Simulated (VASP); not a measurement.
# ZrHg (P4/mmm) in VASP: further runs, part 2 of 3

VASP 6.6.1.

### Step 3. Electric field gradients, PBEsol (equal xx and yy strain of -1 %)

Input file INCAR:

```
PREC = Accurate ; ENCUT = 520
EDIFF = 1E-8 ; ISMEAR = -1
SIGMA = 0.03 ; LREAL = F
LASPH = T ; NELM = 80
ALGO = Normal ; ISIF = 2
LWAVE = F ; LCHARG = F
GGA = PS ; LEFG = T
NBANDS = 19
```

Input file KPOINTS:

```
Automatic mesh
0
Gamma
  13 13 10
```

Input file POSCAR:

```
ZrHg
1.0
    3.1155300000      0.0000000000      0.0000000000
    0.0000000000      3.1155300000      0.0000000000
    0.0000000000      0.0000000000      4.1700000000
Zr Hg
1 1
Direct
    0.5000000000      0.5000000000      0.5000000000
    0.0000000000      0.0000000000      0.0000000000
```

Potentials or basis: VASP PAW PBE potentials, release 64 (Zr_sv, Hg).

Started as:

```sh
$ cat potpaw_PBE.64/Zr_sv/POTCAR potpaw_PBE.64/Hg/POTCAR > POTCAR
$ mpirun -np 1 vasp_std > vasp.out
```

OUTCAR:

```text
PREC = Accurate
   ENCUT = 520
   EDIFF = 1E-8
   ISMEAR = -1
   LREAL = F
   LASPH = T
   NELM = 80
   ISIF = 2
   GGA = PS

 ion  position               nearest neighbor table
   1  0.500  0.500  0.500-   2 3.03   2 3.03   2 3.03   2 3.03   2 3.03   2 3.03   2 3.03   2 3.03

   2  0.000  0.000  0.000-   1 3.03   1 3.03   1 3.03   1 3.03   1 3.03   1 3.03   1 3.03   1 3.03

  LATTYP: Found a simple tetragonal cell.
 ALAT       =     3.1155300000
 C/A-ratio  =     1.3384560572

  Lattice vectors:

 A1 = (   3.1155300000,   0.0000000000,   0.0000000000)
 A2 = (   0.0000000000,   3.1155300000,   0.0000000000)
[... 741 lines left out ...]
  free  energy   TOTEN  =       -10.2478226030 eV

  energy  without entropy=      -10.2412987955  energy(sigma->0) =      -10.24456070

 Electric field gradients (V/A^2)
---------------------------------------------------------------------
 ion       V_xx      V_yy      V_zz      V_xy      V_xz      V_yz
---------------------------------------------------------------------
   1     -12.220   -12.220    24.439     0.000     0.000     0.000
   2     135.195   135.195  -270.390     0.000    -0.000    -0.000
---------------------------------------------------------------------

 Electric field gradients after diagonalization (V/A^2)
 (convention: |V_zz| > |V_xx| > |V_yy|)
----------------------------------------------------------------------
 ion       V_xx      V_yy      V_zz     asymmetry (V_yy - V_xx)/ V_zz
----------------------------------------------------------------------
   1     -12.220   -12.220    24.439       0.000
   2     135.195   135.195  -270.390       0.000
----------------------------------------------------------------------

           NMR quadrupolar parameters

 Cq : quadrupolar parameter    Cq=e*Q*V_zz/h
 eta: asymmetry parameters     (V_yy - V_xx)/ V_zz
 Q  : nuclear electric quadrupole moment in mb (millibarn)
----------------------------------------------------------------------
 ion       Cq(MHz)       eta       Q (mb)
----------------------------------------------------------------------
   1       0.059       0.000       1.000
   2      -0.654       0.000       1.000
----------------------------------------------------------------------
```

OSZICAR:

```text
N       E                     dE             d eps       ncg     rms          rms(c)
DAV:   1     0.201913376064E+03    0.20191E+03   -0.13215E+04  6496   0.127E+03
DAV:   2    -0.112863711578E+01   -0.20304E+03   -0.19760E+03  6907   0.356E+02
DAV:   3    -0.107468334895E+02   -0.96182E+01   -0.94899E+01 10485   0.682E+01
DAV:   4    -0.109738825669E+02   -0.22705E+00   -0.22611E+00  7737   0.751E+00
DAV:   5    -0.109776618805E+02   -0.37793E-02   -0.37788E-02  8222   0.839E-01    0.123E+01
DAV:   6    -0.103554549270E+02    0.62221E+00   -0.12529E+00  7197   0.111E+01    0.636E+00
DAV:   7    -0.102538244804E+02    0.10163E+00   -0.26873E-01  7312   0.367E+00    0.188E+00
DAV:   8    -0.102485702543E+02    0.52542E-02   -0.18669E-02  8256   0.912E-01    0.890E-01
DAV:   9    -0.102478370976E+02    0.73316E-03   -0.30968E-03  7554   0.589E-01    0.834E-02
DAV:  10    -0.102478127516E+02    0.24346E-04   -0.18128E-04  7529   0.833E-02    0.344E-02
DAV:  11    -0.102478219740E+02   -0.92224E-05   -0.15243E-05  7922   0.380E-02    0.869E-03
DAV:  12    -0.102478228414E+02   -0.86741E-06   -0.12504E-06  7641   0.106E-02    0.525E-03
DAV:  13    -0.102478225942E+02    0.24721E-06   -0.11667E-07  8192   0.279E-03    0.558E-04
DAV:  14    -0.102478226030E+02   -0.87762E-08   -0.45801E-09  4422   0.507E-04
   1 F= -.10247823E+02 E0= -.10244561E+02  d E =-.652381E-02
```

stdout:

```text
POSCAR found type information on POSCAR ZrHg
 POSCAR found :  2 types and       2 ions
 scaLAPACK will be used
 -----------------------------------------------------------------------------
|                                                                             |
|                                                                             |
|     You enforced a specific xc type in the INCAR file but a different       |
|     I HOPE YOU KNOW WHAT YOU ARE DOING!                                     |
|                                                                             |
 -----------------------------------------------------------------------------

 LDA part: xc-table for (Slater+PW92), standard interpolation
 POSCAR, INCAR and KPOINTS ok, starting setup
 FFT: planning ... GRIDC
 FFT: planning ... GRID_SOFT
 FFT: planning ... GRID
 WAVECAR not read
 entering main loop
ion   1

ion   2
```

Run time: 99 s. Hardware: 1 thread of Intel Xeon Platinum 8259CL at 2.50GHz (Skylake/Cascade Lake), shared host; peak memory 0.25 GiB.

Results:

| Item | Value |
| --- | --- |
| Free energy | -10.2478 eV |
| Pressure | 2.1 GPa |
| Band gap on the k mesh | zero (band 12 reaches 8.15 eV, above the bottom of band 13 at 6.66 eV) |

Stress tensor (GPa, compression positive):
```
1.66 0.00 0.00
0.00 1.66 0.00
0.00 0.00 2.95
```

Electric field gradients, principal values (V/Å²):
| atom | least | middle | greatest (by size) |
| --- | --- | --- | --- |
| 1 Zr | -12.220 | -12.220 | 24.439 |
| 2 Hg | 135.195 | 135.195 | -270.390 |

Caveat: the cell differs from its parent crystal (equal xx and yy strain of -1 %); without QUAD_EFG the Cq values of the log hold for a quadrupole moment of 1 mb, not for the nuclei; the PAW data sets were made with another functional, which shifts forces and pressure a little; spin-orbit coupling is left out, which moves the levels of the heavy elements.

### Step 4. Electric field gradients, PBEsol (equal xx and yy strain of -1 %)

Input file INCAR:

```
SYSTEM = ZrHg
PREC = Accurate
ENCUT = 520
EDIFF = 1E-8
ISMEAR = -1
SIGMA = 0.03
LREAL = .False.
LASPH = .True.
NELM = 60
ALGO = Normal
ISIF = 2
LWAVE = .False.
LCHARG = .False.
GGA = PS
LEFG = .True.
NBANDS = 19
```

Input file KPOINTS:

```
regular mesh
0
Gamma
  13 13 10
  0 0 0
```

POSCAR is that of step 3.

Potentials or basis: VASP PAW PBE potentials, release 64 (Zr_sv, Hg).

Started as:

```sh
$ cat potpaw_PBE.64/Zr_sv/POTCAR potpaw_PBE.64/Hg/POTCAR > POTCAR
$ mpirun -np 1 vasp_std > vasp.out
```

OUTCAR:

```text
SYSTEM = ZrHg
   PREC = Accurate
   ENCUT = 520
   EDIFF = 1E-8
   ISMEAR = -1
   LREAL = .False.
   LASPH = .True.
   NELM = 60
   ISIF = 2
   GGA = PS

 ion  position               nearest neighbor table
   1  0.500  0.500  0.500-   2 3.03   2 3.03   2 3.03   2 3.03   2 3.03   2 3.03   2 3.03   2 3.03

   2  0.000  0.000  0.000-   1 3.03   1 3.03   1 3.03   1 3.03   1 3.03   1 3.03   1 3.03   1 3.03

  LATTYP: Found a simple tetragonal cell.
 ALAT       =     3.1155300000
 C/A-ratio  =     1.3384560572

  Lattice vectors:

 A1 = (   3.1155300000,   0.0000000000,   0.0000000000)
 A2 = (   0.0000000000,   3.1155300000,   0.0000000000)
 A3 = (   0.0000000000,   0.0000000000,   4.1700000000)

Analysis of symmetry for initial positions (statically):
=====================================================================
 Subroutine PRICEL returns:
 Original cell was already a primitive cell.

 Routine SETGRP: Setting up the symmetry group for a
 simple tetragonal supercell.
[... 718 lines left out ...]
      direct lattice vectors                 reciprocal lattice vectors
     3.115530000  0.000000000  0.000000000     0.320972676  0.000000000  0.000000000
     0.000000000  3.115530000  0.000000000     0.000000000  0.320972676  0.000000000
     0.000000000  0.000000000  4.170000000     0.000000000  0.000000000  0.239808153

 POSITION                                       TOTAL-FORCE (eV/Angst)
 -----------------------------------------------------------------------------------
      1.55777      1.55777      2.08500         0.000000      0.000000      0.000000
      0.00000      0.00000      0.00000         0.000000      0.000000      0.000000
 -----------------------------------------------------------------------------------
    total drift:                                0.000000      0.000000     -0.000000

  FREE ENERGIE OF THE ION-ELECTRON SYSTEM (eV)
  ---------------------------------------------------
  free  energy   TOTEN  =       -10.2478226030 eV

  energy  without entropy=      -10.2412987955  energy(sigma->0) =      -10.24456070

 Electric field gradients (V/A^2)
---------------------------------------------------------------------
 ion       V_xx      V_yy      V_zz      V_xy      V_xz      V_yz
---------------------------------------------------------------------
   1     -12.220   -12.220    24.439     0.000     0.000     0.000
   2     135.195   135.195  -270.390     0.000    -0.000    -0.000
---------------------------------------------------------------------

 Electric field gradients after diagonalization (V/A^2)
 (convention: |V_zz| > |V_xx| > |V_yy|)
----------------------------------------------------------------------
 ion       V_xx      V_yy      V_zz     asymmetry (V_yy - V_xx)/ V_zz
----------------------------------------------------------------------
   1     -12.220   -12.220    24.439       0.000
   2     135.195   135.195  -270.390       0.000
----------------------------------------------------------------------

           NMR quadrupolar parameters

 Cq : quadrupolar parameter    Cq=e*Q*V_zz/h
 eta: asymmetry parameters     (V_yy - V_xx)/ V_zz
 Q  : nuclear electric quadrupole moment in mb (millibarn)
----------------------------------------------------------------------
 ion       Cq(MHz)       eta       Q (mb)
----------------------------------------------------------------------
   1       0.059       0.000       1.000
   2      -0.654       0.000       1.000
----------------------------------------------------------------------
```

It took 2.4 min on 1 thread of Intel Xeon Platinum 8259CL at 2.50GHz (Skylake/Cascade Lake), shared host; peak memory 0.25 GiB.

What came out:

* Free energy: -10.2478 eV
* Pressure: 2.1 GPa
* Band gap on the k mesh: zero (band 12 reaches 8.15 eV, above the bottom of band 13 at 6.66 eV)

Electric field gradients, principal values (V/Å²):
```tsv
atom	least	middle	greatest (by size)
1 Zr	-12.220	-12.220	24.439
2 Hg	135.195	135.195	-270.390
```

Caveat: the cell differs from its parent crystal (equal xx and yy strain of -1 %); without QUAD_EFG the Cq values of the log hold for a quadrupole moment of 1 mb, not for the nuclei; the PAW data sets were made with another functional, which shifts forces and pressure a little; spin-orbit coupling is left out, which moves the levels of the heavy elements.

### Step 5. Electric field gradients, PBEsol (zz strain of +1 %)

Input file INCAR:

```
SYSTEM = ZrHg
ALGO = Normal ; EDIFF = 1E-8
ENCUT = 520 ; GGA = PS
ISIF = 2 ; ISMEAR = -1
LASPH = .True. ; LCHARG = .False.
LEFG = .True. ; LREAL = .False.
LWAVE = .False. ; NBANDS = 19
NELM = 100 ; PREC = Accurate
SIGMA = 0.03
```

Input file KPOINTS:

```
k-points
0
Gamma
  13 13 10
  0 0 0
```

Input file POSCAR:

```
ZrHg
1.0
    3.1470000000      0.0000000000      0.0000000000
    0.0000000000      3.1470000000      0.0000000000
    0.0000000000      0.0000000000      4.2117000000
Zr Hg
1 1
Direct
    0.5000000000      0.5000000000      0.5000000000
    0.0000000000      0.0000000000      0.0000000000
```

Potentials or basis: VASP PAW PBE potentials, release 64 (Zr_sv, Hg).

Started as:

```sh
$ cat potpaw_PBE.64/Zr_sv/POTCAR potpaw_PBE.64/Hg/POTCAR > POTCAR
$ mpirun -np 1 vasp_std > vasp.out
```

OUTCAR:

```text
SYSTEM = ZrHg
   EDIFF = 1E-8
   ENCUT = 520
   GGA = PS
   ISIF = 2
   ISMEAR = -1
   LASPH = .True.
   LREAL = .False.
   NELM = 100
   PREC = Accurate

 ion  position               nearest neighbor table
   1  0.500  0.500  0.500-   2 3.06   2 3.06   2 3.06   2 3.06   2 3.06   2 3.06   2 3.06   2 3.06

   2  0.000  0.000  0.000-   1 3.06   1 3.06   1 3.06   1 3.06   1 3.06   1 3.06   1 3.06   1 3.06

  LATTYP: Found a simple tetragonal cell.
 ALAT       =     3.1470000000
 C/A-ratio  =     1.3383222116

  Lattice vectors:

 A1 = (   3.1470000000,   0.0000000000,   0.0000000000)
 A2 = (   0.0000000000,   3.1470000000,   0.0000000000)
 A3 = (   0.0000000000,   0.0000000000,   4.2117000000)

Analysis of symmetry for initial positions (statically):
=====================================================================
 Subroutine PRICEL returns:
 Original cell was already a primitive cell.

 Routine SETGRP: Setting up the symmetry group for a
 simple tetragonal supercell.

 Subroutine GETGRP returns: Found 16 space group operations
 (whereof 16 operations were pure point group operations)
 out of a pool of 16 trial point group operations.

The static configuration has the point symmetry D_4h.

Analysis of symmetry for dynamics (positions and initial velocities):
=====================================================================
 Subroutine PRICEL returns:
 Original cell was already a primitive cell.

 Routine SETGRP: Setting up the symmetry group for a
 simple tetragonal supercell.

 Subroutine GETGRP returns: Found 16 space group operations
 (whereof 16 operations were pure point group operations)
[... 159 lines left out ...]
      1     -41.8967      2.00000
      2     -20.0686      2.00000
      3     -19.5961      2.00000
      4     -19.5961      2.00000
      5      -1.8892      2.00000
      6      -1.2430      2.00000
[... 505 lines left out ...]
      6      -0.7477      2.00000
[... 11 lines left out ...]
     18      15.1697      0.00000
     19      16.3976      0.00000

 [... further k-points ...]

------------------------ aborting loop because EDIFF is reached ----------------------------------------

  FORCE on cell =-STRESS in cart. coord.  units (eV):
  Direction    XX          YY          ZZ          XY          YZ          ZX
  --------------------------------------------------------------------------------------
  -------------------------------------------------------------------------------------
  Total       -0.4605332     -0.4605332     -0.2458756      0.0000000      0.0000000      0.0000000
  in kB      -17.6897043    -17.6897043     -9.4444177      0.0000000      0.0000000      0.0000000
  external PRESSURE =     -14.9412754 kB  Pullay stress =       0.0000000 kB

 VOLUME and BASIS-vectors are now :
 -----------------------------------------------------------------------------
  energy-cutoff  :      520.00
  volume of cell :       41.71
      direct lattice vectors                 reciprocal lattice vectors
     3.147000000  0.000000000  0.000000000     0.317762949  0.000000000  0.000000000
     0.000000000  3.147000000  0.000000000     0.000000000  0.317762949  0.000000000
     0.000000000  0.000000000  4.211700000     0.000000000  0.000000000  0.237433815

 POSITION                                       TOTAL-FORCE (eV/Angst)
 -----------------------------------------------------------------------------------
      1.57350      1.57350      2.10585         0.000000      0.000000      0.000000
      0.00000      0.00000      0.00000         0.000000      0.000000      0.000000
 -----------------------------------------------------------------------------------
    total drift:                                0.000000      0.000000     -0.000000

  FREE ENERGIE OF THE ION-ELECTRON SYSTEM (eV)
  ---------------------------------------------------
  free  energy   TOTEN  =       -10.2504440450 eV

  energy  without entropy=      -10.2438110162  energy(sigma->0) =      -10.24712753

 Electric field gradients (V/A^2)
---------------------------------------------------------------------
 ion       V_xx      V_yy      V_zz      V_xy      V_xz      V_yz
---------------------------------------------------------------------
   1     -14.038   -14.038    28.075     0.000    -0.000     0.000
   2     130.549   130.549  -261.098     0.000    -0.000    -0.000
---------------------------------------------------------------------

 Electric field gradients after diagonalization (V/A^2)
 (convention: |V_zz| > |V_xx| > |V_yy|)
----------------------------------------------------------------------
 ion       V_xx      V_yy      V_zz     asymmetry (V_yy - V_xx)/ V_zz
----------------------------------------------------------------------
   1     -14.038   -14.038    28.075       0.000
   2     130.549   130.549  -261.098       0.000
----------------------------------------------------------------------

           NMR quadrupolar parameters

 Cq : quadrupolar parameter    Cq=e*Q*V_zz/h
 eta: asymmetry parameters     (V_yy - V_xx)/ V_zz
 Q  : nuclear electric quadrupole moment in mb (millibarn)
----------------------------------------------------------------------
 ion       Cq(MHz)       eta       Q (mb)
----------------------------------------------------------------------
   1       0.068       0.000       1.000
   2      -0.631       0.000       1.000
----------------------------------------------------------------------
```

OSZICAR:

```text
N       E                     dE             d eps       ncg     rms          rms(c)
DAV:   1     0.202948468917E+03    0.20295E+03   -0.13166E+04  6464   0.127E+03
DAV:   2    -0.960940160223E+00   -0.20391E+03   -0.19840E+03  6949   0.356E+02
DAV:   3    -0.106931915151E+02   -0.97323E+01   -0.96114E+01 10530   0.687E+01
DAV:   4    -0.109723132999E+02   -0.27912E+00   -0.27804E+00  7749   0.799E+00
DAV:   5    -0.109766670531E+02   -0.43538E-02   -0.43534E-02  8231   0.916E-01    0.115E+01
DAV:   6    -0.103579737348E+02    0.61869E+00   -0.12025E+00  7162   0.108E+01    0.586E+00
DAV:   7    -0.102561130085E+02    0.10186E+00   -0.27485E-01  7297   0.366E+00    0.180E+00
DAV:   8    -0.102511355123E+02    0.49775E-02   -0.17656E-02  8124   0.869E-01    0.857E-01
DAV:   9    -0.102504528806E+02    0.68263E-03   -0.27815E-03  7518   0.558E-01    0.779E-02
DAV:  10    -0.102504341338E+02    0.18747E-04   -0.18145E-04  7846   0.807E-02    0.337E-02
DAV:  11    -0.102504435984E+02   -0.94646E-05   -0.14824E-05  8067   0.370E-02    0.920E-03
DAV:  12    -0.102504442572E+02   -0.65884E-06   -0.12142E-06  7557   0.104E-02    0.488E-03
DAV:  13    -0.102504440448E+02    0.21240E-06   -0.11370E-07  8436   0.278E-03    0.557E-04
DAV:  14    -0.102504440574E+02   -0.12574E-07   -0.43739E-09  4329   0.521E-04    0.184E-04
DAV:  15    -0.102504440465E+02    0.10913E-07   -0.48009E-10  3852   0.186E-04    0.289E-05
DAV:  16    -0.102504440450E+02    0.14761E-08   -0.64282E-11  3702   0.662E-05
   1 F= -.10250444E+02 E0= -.10247128E+02  d E =-.663303E-02
```

Wall time 2.6 min (1 thread of Intel Xeon Platinum 8259CL at 2.50GHz (Skylake/Cascade Lake), shared host); peak memory 0.26 GiB.

Results:

```
Free energy            : -10.2504 eV
Pressure               : -1.5 GPa
Band gap on the k mesh : zero (band 12 reaches 7.80 eV, above the bottom of band 13 at 6.39 eV)
```

Levels at points of the mesh, in eV from the Fermi level:
```csv
k point,band 10,band 11,band 12,band 13,band 14,band 15
"(0.00, 0.00, 0.00)",-6.62,-0.81,-0.55,1.55,3.32,3.32
"(0.00, 0.00, 0.50)",-6.24,-4.45,-1.14,1.29,1.92,1.92
```

Electric field gradients, principal values (V/Å²):
```csv
atom,least,middle,greatest (by size)
1 Zr,-14.038,-14.038,28.075
2 Hg,130.549,130.549,-261.098
```

Caveat: the cell differs from its parent crystal (zz strain of +1 %); without QUAD_EFG the Cq values of the log hold for a quadrupole moment of 1 mb, not for the nuclei; the PAW data sets were made with another functional, which shifts forces and pressure a little; spin-orbit coupling is left out, which moves the levels of the heavy elements.

(Continued in part 3 of 3.)
